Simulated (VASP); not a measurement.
# MgTi under changes of volume

One of the cells (20.123 Å³/atom); the others are scaled copies at fixed shape and fractional positions:

```
CELL_PARAMETERS angstrom
6.17888 0.00000 0.00000
-3.08944 5.35107 0.00000
0.00000 0.00000 4.86881
ATOMIC_POSITIONS crystal
Ti 0.14869 0.85131 0.50000
Ti 0.14869 0.29738 0.50000
Ti 0.70262 0.85131 0.50000
Ti 0.00000 0.00000 0.00000
Mg 0.66667 0.33333 0.50000
Mg 0.49379 0.98758 0.00000
Mg 0.49379 0.50621 0.00000
Mg 0.01242 0.50621 0.00000
```

The cell comes from a database or a generator and needn't be the stable form of this composition.

```yaml
Program: VASP 6.6.1
Functional: PBE
Potentials_or_basis: VASP PAW PBE potentials, release 64 (Ti_sv, Mg)
Cutoff: 520 eV
k_mesh: 5 × 5 × 6
Occupations: fermi-dirac, width 0.05 eV
Spin: no spin polarisation
```

```tsv
volume (Å³/atom)	energy over the lowest point (meV/atom)	pressure (GPa)	largest force (eV/Å)
18.544	11.65	4.0	0.137
18.939	3.87	2.4	0.061
19.333	0.00	0.8	0.039
20.123	?	?	?
20.517	8.47	-2.9	0.228
20.912	17.01	-4.0	0.291
```

Question: What does the run at 20.123 Å³/atom give?

Answer: Energy over the lowest point 2.60 meV/atom; pressure -1.8 GPa; largest force 0.161 eV/Å.

Worked out: A Birch-Murnaghan fit of order 3 (a polynomial in V^(-2/3)) to the other rows has its minimum at 19.57 Å³/atom with B0 = V·E''(V) = 68 GPa and B' = 3.7 at fixed shape and positions, which overstates the stiffness. It gives 2.62 meV/atom at 20.123 Å³/atom, against the run's 2.60, and -dE/dV = -1.8 GPa, against -1.8.

Energies are extrapolated to zero smearing.

Timing: 6 timed runs behind this (PBE equation of state; inputs of 8 atoms) took 74 s to 1.8 min of wall time each (median 88 s), on one MPI rank of Intel Xeon 6975P-C (Granite Rapids). Launch command: `mpirun -np 1 vasp_std > vasp.out`. The hosts were shared with other jobs.
